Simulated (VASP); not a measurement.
# LaGa2 in VASP: single point with r2SCAN

Aim: the single point of LaGa2 with r2SCAN.

Program: VASP 6.6.1. These are calculated values, not measurements. Logs are shortened: lines on timing, memory, paths and dates and some standing lists are left out, and cuts for length are marked.

### 1 The cell of the first run

The typed cell holds 3 atoms: a = 4.354 Å, b = 4.354 Å, c = 4.457 Å, α = 90.00°, β = 90.00°, γ = 120.00°.

### 2 Single point, r2SCAN

Contents of POSCAR:

```
LaGa2
1.0
    4.3535590000      0.0000000000      0.0000000000
   -2.1767800000      3.7702950000      0.0000000000
    0.0000000000      0.0000000000      4.4565180000
Ga La
2 1
Direct
    0.3333000000      0.6667000000      0.5000000000
    0.6666000000      0.3333000000      0.5000000000
    0.0000000000      0.0000000000      0.0000000000
```

Contents of INCAR.step1:

```
SYSTEM = LaGa2
ALGO = Normal ; EDIFF = 1E-4
ENCUT = 520 ; GGA = PE
ISMEAR = -1 ; LASPH = .True.
LCHARG = .False. ; LREAL = .False.
LWAVE = .True. ; NBANDS = 26
NELM = 60 ; PREC = Accurate
SIGMA = 0.0264
```

Contents of INCAR.step2:

```
SYSTEM = LaGa2
ALGO = Normal ; EDIFF = 1E-6
ENCUT = 520 ; ISIF = 2
ISMEAR = -1 ; ISTART = 1
LASPH = .True. ; LCHARG = .False.
LMIXTAU = .True. ; LREAL = .False.
LWAVE = .False. ; METAGGA = R2SCAN
NBANDS = 26 ; NELM = 60
PREC = Accurate ; SIGMA = 0.0264
```

Contents of KPOINTS:

```
k-points
0
Gamma
  9 9 8
  0 0 0
```

Potentials or basis: VASP PAW PBE potentials, release 64 (Ga_d, La).

On the command line:

```
$ cat potpaw_PBE.64/Ga_d/POTCAR potpaw_PBE.64/La/POTCAR > POTCAR
$ cp INCAR.step1 INCAR
$ mpirun -np 1 vasp_std > vasp.out
$ cp INCAR.step2 INCAR
$ mpirun -np 1 vasp_std > vasp.out
```

OUTCAR:

```text
SYSTEM = LaGa2
   EDIFF = 1E-6
   ENCUT = 520
   ISIF = 2
   ISMEAR = -1
   ISTART = 1
   LASPH = .True.
   LREAL = .False.
   METAGGA = R2SCAN
   NELM = 60
   PREC = Accurate

 ion  position               nearest neighbor table
   1  0.333  0.667  0.500-   2 2.51   2 2.51   2 2.51
   2  0.667  0.333  0.500-   1 2.51   1 2.51   1 2.51
   3  0.000  0.000  0.000-

  LATTYP: Found a hexagonal cell.
 ALAT       =     4.3535590000
 C/A-ratio  =     1.0236493866

  Lattice vectors:

 A1 = (   4.3535590000,   0.0000000000,   0.0000000000)
 A2 = (  -2.1767800000,   3.7702950000,   0.0000000000)
 A3 = (   0.0000000000,   0.0000000000,   4.4565180000)

Analysis of symmetry for initial positions (statically):
=====================================================================
 Subroutine PRICEL returns:
 Original cell was already a primitive cell.

 Routine SETGRP: Setting up the symmetry group for a
 hexagonal supercell.

 Subroutine GETGRP returns: Found  4 space group operations
 (whereof  4 operations were pure point group operations)
 out of a pool of 24 trial point group operations.

The static configuration has the point symmetry C_2v.

Analysis of symmetry for dynamics (positions and initial velocities):
=====================================================================
 Subroutine PRICEL returns:
 Original cell was already a primitive cell.

 Routine SETGRP: Setting up the symmetry group for a
 hexagonal supercell.

 Subroutine GETGRP returns: Found  4 space group operations
 (whereof  4 operations were pure point group operations)
 out of a pool of 24 trial point group operations.

The dynamic configuration has the point symmetry C_2v.

 Subroutine INISYM returns: Found  4 space group operations
 (whereof  4 operations are pure point group operations),
 and found     1 'primitive' translations

----------------------------------------------------------------------------------------

                                     Primitive cell

  volume of cell :      73.1502

  direct lattice vectors                    reciprocal lattice vectors
     4.353559000  0.000000000  0.000000000     0.229697128  0.132615648  0.000000000
    -2.176780000  3.770295000  0.000000000     0.000000000  0.265231235  0.000000000
     0.000000000  0.000000000  4.456518000     0.000000000  0.000000000  0.224390432

  length of vectors
     4.353559000  4.353561250  4.456518000     0.265231372  0.265231235  0.224390432

  position of ions in fractional coordinates (direct lattice)
     0.333300000  0.666700000  0.500000000
     0.666600000  0.333300000  0.500000000
     0.000000000  0.000000000  0.000000000

  ion indices of the primitive-cell ions
   primitive index   ion index
                 1           1
                 2           2
                 3           3

----------------------------------------------------------------------------------------

 KPOINTS: k-points

Automatic generation of k-mesh.
 Grid dimensions read from file:
 generate k-points for:    9    9    8

 Generating k-lattice:

  Cartesian coordinates                     Fractional coordinates (reciprocal lattice)
     0.025521903  0.014735072  0.000000000     0.111111111  0.000000000  0.000000000
     0.000000000  0.029470137  0.000000000     0.000000000  0.111111111  0.000000000
     0.000000000  0.000000000  0.028048804     0.000000000  0.000000000  0.125000000

  Length of vectors
     0.029470152  0.029470137  0.028048804

  Shift w.r.t. Gamma in fractional coordinates (k-lattice)
     0.000000000  0.000000000  0.000000000

 Subroutine IBZKPT returns following result:
 ===========================================

 Found    125 irreducible k-points:

 Following reciprocal coordinates:
            Coordinates               Weight
  0.000000  0.000000  0.000000      1.000000
  0.111111 -0.000000  0.000000      4.000000
  0.000000  0.111111  0.000000      2.000000
  0.222222  0.000000  0.000000      4.000000
  0.000000  0.222222  0.000000      2.000000
  0.333333  0.000000  0.000000      4.000000
[... 16 lines left out ...]
 -0.222222 -0.444444  0.000000      4.000000
  0.444444  0.333333  0.000000      4.000000
 [... further k-points ...]
   k-points           NKPTS =    125   k-points in BZ     NKDIM =    125   number of bands    NBANDS=     26
   number of dos      NEDOS =    301   number of ions     NIONS =      3
   total plane-waves  NPLWV =  36864
   dimension x,y,z NGX =    32 NGY =   32 NGZ =   36
   dimension x,y,z NGXF=    64 NGYF=   64 NGZF=   72
   ions per type =               2   1
   NGX,Y,Z   is equivalent  to a cutoff of  12.22, 12.22, 13.43 a.u.
   NGXF,Y,Z  is equivalent  to a cutoff of  24.44, 24.44, 26.86 a.u.
 SYSTEM =  LaGa2
   PREC   = accura    normal or accurate (medium, high low for compatibility)
   ISTART =      1    job   : 0-new  1-cont  2-samecut
   ICHARG =      0    charge: 1-file 2-atom 10-const
   ISPIN  =      1    spin polarized calculation?
   LNONCOLLINEAR =      F non collinear calculations
   LSORBIT =      F    spin-orbit coupling
   LASPH  =      T    aspherical Exc in radial PAW
   ENCUT  =  520.0 eV  38.22 Ry    6.18 a.u.   8.09  8.09  8.29*2*pi/ulx,y,z
   NELM   =     60;   NELMIN=  2; NELMDL=  0     # of ELM steps
   EDIFF  = 0.1E-05   stopping-criterion for ELM
   LREAL  =      F    real-space projection
   EDIFFG = 0.1E-04   stopping-criterion for IOM
   NSW    =      0    number of steps for IOM
   IBRION =     -1    ionic relax: 0-MD 1-quasi-New 2-CG
   NFREE  =      0    steps in history (QN), initial steepest desc. (CG)
   ISIF   =      2    stress and relaxation
   ISYM   =      2    0-nonsym 1-usesym 2-fastsym
   POTIM  = 0.5000    time-step for ionic-motion
   TEBEG  =    0.0;   TEEND  =   0.0 temperature during run
   PSTRESS=    0.0 pullay stress
   NELECT =      37.0000    total number of electrons
   NUPDOWN=      -1.0000    fix difference up-down
   EMIN   =  10.00;   EMAX   =-10.00  energy-range for DOS
   EFERMI =   0.00;   METHOD = LEGACY
   ISMEAR =    -1;   SIGMA  =   0.03  broadening in eV -4-tet -1-fermi 0-gaus
   EFERMI_NEDOS =   21; number of points for ismear=-14 and -15
   IALGO  =     38    algorithm
   IMIX   =      4    mixing-type and parameters
     AMIX     =   0.40;   BMIX     =  1.00
     AMIX_MAG =   1.60;   BMIX_MAG =  1.00
  volume/ion in A,a.u.               =      24.38       164.55
  Fermi-wavevector in a.u.,A,eV,Ry     =   1.304378  2.464918 23.148993  1.701403
  Thomas-Fermi vector in A             =   2.435318
   LORBIT       =      0    0 simple, 1 ext, 2 COOP (PROOUT), +10 PAW based schemes
   METAGGA = R2SCAN    functional components
   LHFCALC =     F    Hartree Fock is set to
   AEXX    =    0.0000 exact exchange contribution
   IVDW    =     0    specifies the selected vdW correction
   LEPSILON=     F    determine dielectric tensor
   LRPA    =     F    only Hartree local field effects (RPA)
 non-spin polarized calculation
  energy-cutoff  :      520.00
  volume of cell :       73.15
 maximum number of plane-waves:      1984
   NGX = 17   NGY = 17   NGZ = 17

 number of electron      36.9999989 magnetization

 Free energy of the ion-electron system (eV)
  ---------------------------------------------------
  ext. energy  EPLUGINS =         0.00000000
  ---------------------------------------------------
  free energy    TOTEN  =       -55.09315859 eV

  energy without entropy =      -55.08961643  energy(sigma->0) =      -55.09138751

 E-fermi :   6.4519     XC(G=0): -11.1551

 val. band max:        6.4439363224   @ k =   0.0000   0.1111   0.0000
 cond. band min:       6.4831181031   @ k =   0.0000   0.0000   0.3750
 fundamental gap:      0.0391817807
 Fermi energy:         6.4518740353

 k-point     1 :       0.0000    0.0000    0.0000
  band No.  band energies     occupation
      1     -27.4035      2.00000
      2     -10.6984      2.00000
      3     -10.5144      2.00000
      4     -10.5144      2.00000
      5      -8.5589      2.00000
      6      -8.4990      2.00000
[... 18 lines left out ...]
     25       9.0947      0.00000
     26       9.3204      0.00000

 k-point     2 :       0.1111   -0.0000    0.0000
  band No.  band energies     occupation
      1     -27.4008      2.00000
      2     -10.6953      2.00000
      3     -10.5570      2.00000
      4     -10.5219      2.00000
      5      -8.5623      2.00000
      6      -8.5282      2.00000
[... 18 lines left out ...]
     25       9.0924      0.00000
     26       9.1695      0.00000

 k-point     3 :       0.0000    0.1111    0.0000
  band No.  band energies     occupation
      1     -27.4008      2.00000
      2     -10.6953      2.00000
      3     -10.5570      2.00000
      4     -10.5219      2.00000
      5      -8.5624      2.00000
      6      -8.5282      2.00000
[... 18 lines left out ...]
     25       9.0924      0.00000
     26       9.1695      0.00000

 k-point     4 :       0.2222    0.0000    0.0000
  band No.  band energies     occupation
      1     -27.3939      2.00000
      2     -10.6878      2.00000
      3     -10.6614      2.00000
      4     -10.5407      2.00000
      5      -8.5973      2.00000
      6      -8.5790      2.00000
[... 18 lines left out ...]
     25       9.0550      0.00000
     26       9.1068      0.00000

 k-point     5 :       0.0000    0.2222    0.0000
  band No.  band energies     occupation
      1     -27.3939      2.00000
      2     -10.6878      2.00000
      3     -10.6614      2.00000
      4     -10.5407      2.00000
      5      -8.5976      2.00000
      6      -8.5791      2.00000
[... 18 lines left out ...]
     25       9.0550      0.00000
     26       9.1068      0.00000

 k-point     6 :       0.3333    0.0000    0.0000
  band No.  band energies     occupation
      1     -27.3860      2.00000
      2     -10.7749      2.00000
      3     -10.6796      2.00000
      4     -10.5620      2.00000
      5      -8.6426      2.00000
      6      -8.6205      2.00000
[... 427 lines left out ...]
 k-point    21 :      -0.4444    0.2222    0.0000
  band No.  band energies     occupation
      1     -27.3826      2.00000
      2     -10.7774      2.00000
      3     -10.6763      2.00000
      4     -10.6199      2.00000
      5      -8.6968      2.00000
      6      -8.5767      2.00000
[... 18 lines left out ...]
     25       8.9953      0.00000
     26       9.1403      0.00000

 k-point    22 :       0.3333    0.2222    0.0000
  band No.  band energies     occupation
      1     -27.3786      2.00000
      2     -10.7994      2.00000
      3     -10.6725      2.00000
      4     -10.6644      2.00000
      5      -8.7253      2.00000
      6      -8.5770      2.00000
[... 18 lines left out ...]
     25       9.0009      0.00000
     26       9.0575      0.00000

 k-point    23 :      -0.2222   -0.4444    0.0000
  band No.  band energies     occupation
      1     -27.3786      2.00000
      2     -10.7994      2.00000
      3     -10.6725      2.00000
      4     -10.6644      2.00000
      5      -8.7253      2.00000
      6      -8.5771      2.00000
[... 18 lines left out ...]
     25       9.0009      0.00000
     26       9.0575      0.00000

 k-point    24 :       0.4444    0.3333    0.0000
  band No.  band energies     occupation
      1     -27.3786      2.00000
      2     -10.7994      2.00000
      3     -10.6725      2.00000
      4     -10.6643      2.00000
      5      -8.7253      2.00000
      6      -8.5769      2.00000
[... 18 lines left out ...]
     25       9.0009      0.00000
     26       9.0576      0.00000

 [... further k-points ...]
[... 5 lines left out ...]
  --------------------------------------------------------------------------------------
  -------------------------------------------------------------------------------------
  Total       -1.1553576     -1.1533688     -0.0139872      0.0000002      0.0000000      0.0000000
  in kB      -25.3053044    -25.2617443     -0.3063553      0.0000034      0.0000000      0.0000000
  external PRESSURE =     -16.9578013 kB  Pullay stress =       0.0000000 kB

 VOLUME and BASIS-vectors are now :
 -----------------------------------------------------------------------------
  energy-cutoff  :      520.00
  volume of cell :       73.15
      direct lattice vectors                 reciprocal lattice vectors
     4.353559000  0.000000000  0.000000000     0.229697128  0.132615648  0.000000000
    -2.176780000  3.770295000  0.000000000     0.000000000  0.265231235  0.000000000
     0.000000000  0.000000000  4.456518000     0.000000000  0.000000000  0.224390432

 POSITION                                       TOTAL-FORCE (eV/Angst)
 -----------------------------------------------------------------------------------
     -0.00022      2.51366      2.22826         0.000505     -0.001942      0.000000
      2.17656      1.25664      2.22826         0.000505      0.001942      0.000000
      0.00000      0.00000      0.00000        -0.001011      0.000000      0.000000
 -----------------------------------------------------------------------------------
    total drift:                                0.000656     -0.000000     -0.000000

  FREE ENERGIE OF THE ION-ELECTRON SYSTEM (eV)
  ---------------------------------------------------
  free  energy   TOTEN  =       -55.0931585927 eV

  energy  without entropy=      -55.0896164268  energy(sigma->0) =      -55.09138751
```

It took 20 min on 1 thread of Intel Xeon Platinum 8259CL at 2.50GHz (Skylake/Cascade Lake), shared host; peak memory 0.39 GiB.

What came out:

```yaml
Free_energy: -55.0932 eV
Pressure: -1.7 GPa
Band_gap_on_the_k_mesh: zero (an odd number of electrons rules out a gap without spin polarisation)
```

Forces in eV/Å, atoms in the order of the input:
```
Ga   0.001 -0.002  0.000
Ga   0.001  0.002  0.000
La  -0.001  0.000  0.000
```

Stress tensor (GPa, compression positive):
```
-2.53  0.00  0.00
 0.00 -2.53  0.00
 0.00  0.00 -0.03
```

Caveat: the PAW data sets were made with another functional, which shifts forces and pressure a little; spin-orbit coupling is left out, which moves the levels of the heavy elements.

The gap in the log of VASP goes by the Fermi energy; the results here count the filled bands.